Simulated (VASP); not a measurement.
# ZnSn3 (Fm-3m) in VASP: a series of runs, part 2 of 2

VASP 6.6.1. Earlier steps stand in the parts before.

**4. Single point, LDA**

The input, INCAR:

```
SYSTEM = ZnSn3
PREC = Accurate ; ENCUT = 500
EDIFF = 1E-6 ; ISMEAR = -1
SIGMA = 0.1 ; LREAL = .False.
LASPH = .True. ; NELM = 120
ALGO = Normal ; ISIF = 2
LWAVE = .False. ; LCHARG = .True.
LELF = .True. ; LVHAR = .True.
NBANDS = 35 ; GGA_COMPAT = .False.
```

The input, KPOINTS:

```
Automatic mesh
0
Gamma
  5 5 5
  0 0 0
```

The input, POSCAR:

```
ZnSn3
1.0
    0.0000000000      3.7006940000      3.7006940000
    3.7006940000      0.0000000000      3.7006940000
    3.7006940000      3.7006940000      0.0000000000
Zn Sn
1 3
Direct
    0.0000000000      0.0000000000      0.0000000000
    0.2500000000      0.2500000000      0.2500000000
    0.7500000000      0.7500000000      0.7500000000
    0.5000000000      0.5000000000      0.5000000000
```

Potentials or basis: VASP PAW LDA potentials, release 64 (Zn, Sn_d).

Started as:

```bash
$ cat potpaw_LDA.64/Zn/POTCAR potpaw_LDA.64/Sn_d/POTCAR > POTCAR
$ mpirun -np 1 vasp_std > vasp.out
```

OUTCAR:

```text
SYSTEM = ZnSn3
   PREC = Accurate
   ENCUT = 500
   EDIFF = 1E-6
   ISMEAR = -1
   LREAL = .False.
   LASPH = .True.
   NELM = 120
   ISIF = 2

 ion  position               nearest neighbor table
   1  0.000  0.000  0.000-   3 3.20   3 3.20   3 3.20   2 3.20   3 3.20   2 3.20   2 3.20   2 3.20

   2  0.250  0.250  0.250-   1 3.20   1 3.20   1 3.20   1 3.20   4 3.20   4 3.20   4 3.20   4 3.20
                             3 3.70   3 3.70   3 3.70   3 3.70   3 3.70   3 3.70
   3  0.750  0.750  0.750-   4 3.20   4 3.20   4 3.20   1 3.20   4 3.20   1 3.20   1 3.20   1 3.20
                             2 3.70   2 3.70   2 3.70   2 3.70   2 3.70   2 3.70
   4  0.500  0.500  0.500-   2 3.20   2 3.20   2 3.20   2 3.20   3 3.20   3 3.20   3 3.20   3 3.20

  LATTYP: Found a face centered cubic cell.
 ALAT       =     7.4013880000

  Lattice vectors:

 A1 = (   0.0000000000,   3.7006940000,   3.7006940000)
 A2 = (   3.7006940000,   0.0000000000,   3.7006940000)
 A3 = (   3.7006940000,   3.7006940000,   0.0000000000)

Analysis of symmetry for initial positions (statically):
=====================================================================
 Subroutine PRICEL returns:
 Original cell was already a primitive cell.

 Routine SETGRP: Setting up the symmetry group for a
 face centered cubic supercell.

 Subroutine GETGRP returns: Found 48 space group operations
 (whereof 48 operations were pure point group operations)
 out of a pool of 48 trial point group operations.

The static configuration has the point symmetry O_h .

Analysis of symmetry for dynamics (positions and initial velocities):
=====================================================================
 Subroutine PRICEL returns:
 Original cell was already a primitive cell.

 Routine SETGRP: Setting up the symmetry group for a
 face centered cubic supercell.

 Subroutine GETGRP returns: Found 48 space group operations
 (whereof 48 operations were pure point group operations)
 out of a pool of 48 trial point group operations.

The dynamic configuration has the point symmetry O_h .

 Subroutine INISYM returns: Found 48 space group operations
 (whereof 48 operations are pure point group operations),
 and found     1 'primitive' translations

----------------------------------------------------------------------------------------

                                     Primitive cell

  volume of cell :     101.3630

  direct lattice vectors                    reciprocal lattice vectors
     0.000000000  3.700694000  3.700694000    -0.135109793  0.135109793  0.135109793
     3.700694000  0.000000000  3.700694000     0.135109793 -0.135109793  0.135109793
     3.700694000  3.700694000  0.000000000     0.135109793  0.135109793 -0.135109793

  length of vectors
     5.233571645  5.233571645  5.233571645     0.234017026  0.234017026  0.234017026

  position of ions in fractional coordinates (direct lattice)
     0.000000000  0.000000000  0.000000000
     0.250000000  0.250000000  0.250000000
     0.750000000  0.750000000  0.750000000
     0.500000000  0.500000000  0.500000000

  ion indices of the primitive-cell ions
   primitive index   ion index
                 1           1
                 2           2
                 3           3
                 4           4

[... 26 lines left out ...]
 Following reciprocal coordinates:
            Coordinates               Weight
  0.000000  0.000000  0.000000      1.000000
  0.200000  0.000000  0.000000      8.000000
  0.400000  0.000000  0.000000      8.000000
  0.200000  0.200000  0.000000      6.000000
  0.400000  0.200000  0.000000     24.000000
 -0.400000  0.200000  0.000000     24.000000
 -0.200000  0.200000  0.000000     12.000000
  0.400000  0.400000  0.000000      6.000000
 -0.400000  0.400000  0.000000     12.000000
 -0.400000  0.400000  0.200000     24.000000
   k-points           NKPTS =     10   k-points in BZ     NKDIM =     10   number of bands    NBANDS=     35
   number of dos      NEDOS =    301   number of ions     NIONS =      4
   total plane-waves  NPLWV =  64000
   dimension x,y,z NGX =    40 NGY =   40 NGZ =   40
   dimension x,y,z NGXF=    80 NGYF=   80 NGZF=   80
   ions per type =               1   3
   NGX,Y,Z   is equivalent  to a cutoff of  12.71, 12.71, 12.71 a.u.
   NGXF,Y,Z  is equivalent  to a cutoff of  25.41, 25.41, 25.41 a.u.
 SYSTEM =  ZnSn3
   PREC   = accura    normal or accurate (medium, high low for compatibility)
   ISTART =      0    job   : 0-new  1-cont  2-samecut
   ICHARG =      2    charge: 1-file 2-atom 10-const
   ISPIN  =      1    spin polarized calculation?
   LNONCOLLINEAR =      F non collinear calculations
   LSORBIT =      F    spin-orbit coupling
   LASPH  =      T    aspherical Exc in radial PAW
   ENCUT  =  500.0 eV  36.75 Ry    6.06 a.u.   9.54  9.54  9.54*2*pi/ulx,y,z
   NELM   =    120;   NELMIN=  2; NELMDL= -5     # of ELM steps
   EDIFF  = 0.1E-05   stopping-criterion for ELM
   LREAL  =      F    real-space projection
   EDIFFG = 0.1E-04   stopping-criterion for IOM
   NSW    =      0    number of steps for IOM
   IBRION =     -1    ionic relax: 0-MD 1-quasi-New 2-CG
   NFREE  =      0    steps in history (QN), initial steepest desc. (CG)
   ISIF   =      2    stress and relaxation
   ISYM   =      2    0-nonsym 1-usesym 2-fastsym
   POTIM  = 0.5000    time-step for ionic-motion
   TEBEG  =    0.0;   TEEND  =   0.0 temperature during run
   PSTRESS=    0.0 pullay stress
   NELECT =      54.0000    total number of electrons
   NUPDOWN=      -1.0000    fix difference up-down
   EMIN   =  10.00;   EMAX   =-10.00  energy-range for DOS
   EFERMI =   0.00;   METHOD = LEGACY
   ISMEAR =    -1;   SIGMA  =   0.10  broadening in eV -4-tet -1-fermi 0-gaus
   EFERMI_NEDOS =   21; number of points for ismear=-14 and -15
   IALGO  =     38    algorithm
   IMIX   =      4    mixing-type and parameters
     AMIX     =   0.40;   BMIX     =  1.00
     AMIX_MAG =   1.60;   BMIX_MAG =  1.00
  volume/ion in A,a.u.               =      25.34       171.01
  Fermi-wavevector in a.u.,A,eV,Ry     =   1.327128  2.507909 23.963527  1.761270
  Thomas-Fermi vector in A             =   2.456464
   LORBIT       =      0    0 simple, 1 ext, 2 COOP (PROOUT), +10 PAW based schemes
   GGA     = CA    functional components
   LHFCALC =     F    Hartree Fock is set to
   AEXX    =    0.0000 exact exchange contribution
   IVDW    =     0    specifies the selected vdW correction
   LEPSILON=     F    determine dielectric tensor
   LRPA    =     F    only Hartree local field effects (RPA)
 non-spin polarized calculation
  energy-cutoff  :      500.00
  volume of cell :      101.36
 maximum number of plane-waves:      2637
 NGX is ok and might be reduce to    40
   NGX = 19   NGY = 19   NGZ = 19

 number of electron      54.0000001 magnetization

 Free energy of the ion-electron system (eV)
  ---------------------------------------------------
  ext. energy  EPLUGINS =         0.00000000
  ---------------------------------------------------
  free energy    TOTEN  =       -14.84106819 eV

  energy without entropy =      -14.80427773  energy(sigma->0) =      -14.82267296

 E-fermi :   6.6386     XC(G=0): -10.5890

 val. band max:        6.5508201146   @ k =   0.0000   0.0000   0.0000
 cond. band min:       6.6849487890   @ k =  -0.4000   0.2000   0.0000
 fundamental gap:      0.1341286744
 Fermi energy:         6.6386176594

 k-point     1 :       0.0000    0.0000    0.0000
  band No.  band energies     occupation
      1     -14.9335      2.00000
      2     -14.9335      2.00000
      3     -14.9252      2.00000
      4     -14.9252      2.00000
      5     -14.9252      2.00000
      6     -14.8739      2.00000
[... 369 lines left out ...]
     34      12.9320      0.00000
     35      13.0228      0.00000

------------------------ aborting loop because EDIFF is reached ----------------------------------------

  FORCE on cell =-STRESS in cart. coord.  units (eV):
  Direction    XX          YY          ZZ          XY          YZ          ZX
  --------------------------------------------------------------------------------------
  -------------------------------------------------------------------------------------
  Total       -2.7733500     -2.7733500     -2.7733500     -0.0000000      0.0000000     -0.0000000
  in kB      -43.8364874    -43.8364874    -43.8364874     -0.0000000      0.0000000     -0.0000000
  external PRESSURE =     -43.8364874 kB  Pullay stress =       0.0000000 kB

 VOLUME and BASIS-vectors are now :
 -----------------------------------------------------------------------------
  energy-cutoff  :      500.00
  volume of cell :      101.36
      direct lattice vectors                 reciprocal lattice vectors
     0.000000000  3.700694000  3.700694000    -0.135109793  0.135109793  0.135109793
     3.700694000  0.000000000  3.700694000     0.135109793 -0.135109793  0.135109793
     3.700694000  3.700694000  0.000000000     0.135109793  0.135109793 -0.135109793

 POSITION                                       TOTAL-FORCE (eV/Angst)
 -----------------------------------------------------------------------------------
      0.00000      0.00000      0.00000        -0.000000      0.000000     -0.000000
      1.85035      1.85035      1.85035         0.000000      0.000000      0.000000
      5.55104      5.55104      5.55104        -0.000000     -0.000000     -0.000000
      3.70069      3.70069      3.70069        -0.000000      0.000000     -0.000000
 -----------------------------------------------------------------------------------
    total drift:                               -0.000000      0.000000      0.000000

  FREE ENERGIE OF THE ION-ELECTRON SYSTEM (eV)
  ---------------------------------------------------
  free  energy   TOTEN  =       -14.8410681911 eV

  energy  without entropy=      -14.8042777306  energy(sigma->0) =      -14.82267296
```

stdout:

```text
POSCAR found type information on POSCAR ZnSn
 POSCAR found :  2 types and       4 ions
 scaLAPACK will be used
 LDA part: xc-table for (Slater(with rela. corr.)+CA(PZ))
 , standard interpolation
 POSCAR, INCAR and KPOINTS ok, starting setup
 FFT: planning ... GRIDC
 FFT: planning ... GRID_SOFT
 FFT: planning ... GRID
 WAVECAR not read
 entering main loop
```

It took 18 s on 1 thread of Intel Xeon 6975P-C (Granite Rapids), shared host; peak memory 0.2 GiB.

What came out:

| Item | Value |
| --- | --- |
| Free energy | -14.8411 eV |
| Pressure | -4.4 GPa |
| Band gap on the k mesh | zero (bands 27 and 28 overlap by 3.35 eV) |

Levels at points of the mesh, in eV from the Fermi level:
```
           k point  band 24  band 25  band 26  band 27  band 28  band 29  band 30  band 31
(0.00, 0.00, 0.00)    -1.18    -1.18    -1.18    -1.01    -1.01    -1.01    -0.09     0.76
```

Caveat: the cell stands under tension; spin-orbit coupling is left out, which moves the levels of the heavy elements.

**5. Summary**

```csv
level,potentials or basis,gap on the mesh (eV),pressure (GPa)
BLYP,"VASP PAW PBE potentials, release 64 (Zn, Sn_d)",none,4.4
PBEsol,"VASP PAW PBE potentials, release 64 (Zn, Sn_d)",none,-3.0
LDA,"VASP PAW LDA potentials, release 64 (Zn, Sn_d)",none,-4.4
```

Alike in all rows: task single point; no spin polarisation; cell as given; k mesh 5 × 5 × 5; cutoff (eV) 500; smearing fermi-dirac 0.1 eV.

Caveats: spin-orbit coupling is left out, which moves the levels of the heavy elements; the PAW data sets were made with another functional, which shifts forces and pressure a little (at least some runs); the cell stands under tension (at least some runs); the cell stands under pressure (at least some runs).

Absolute energies hang on the potentials; compare differences alone.
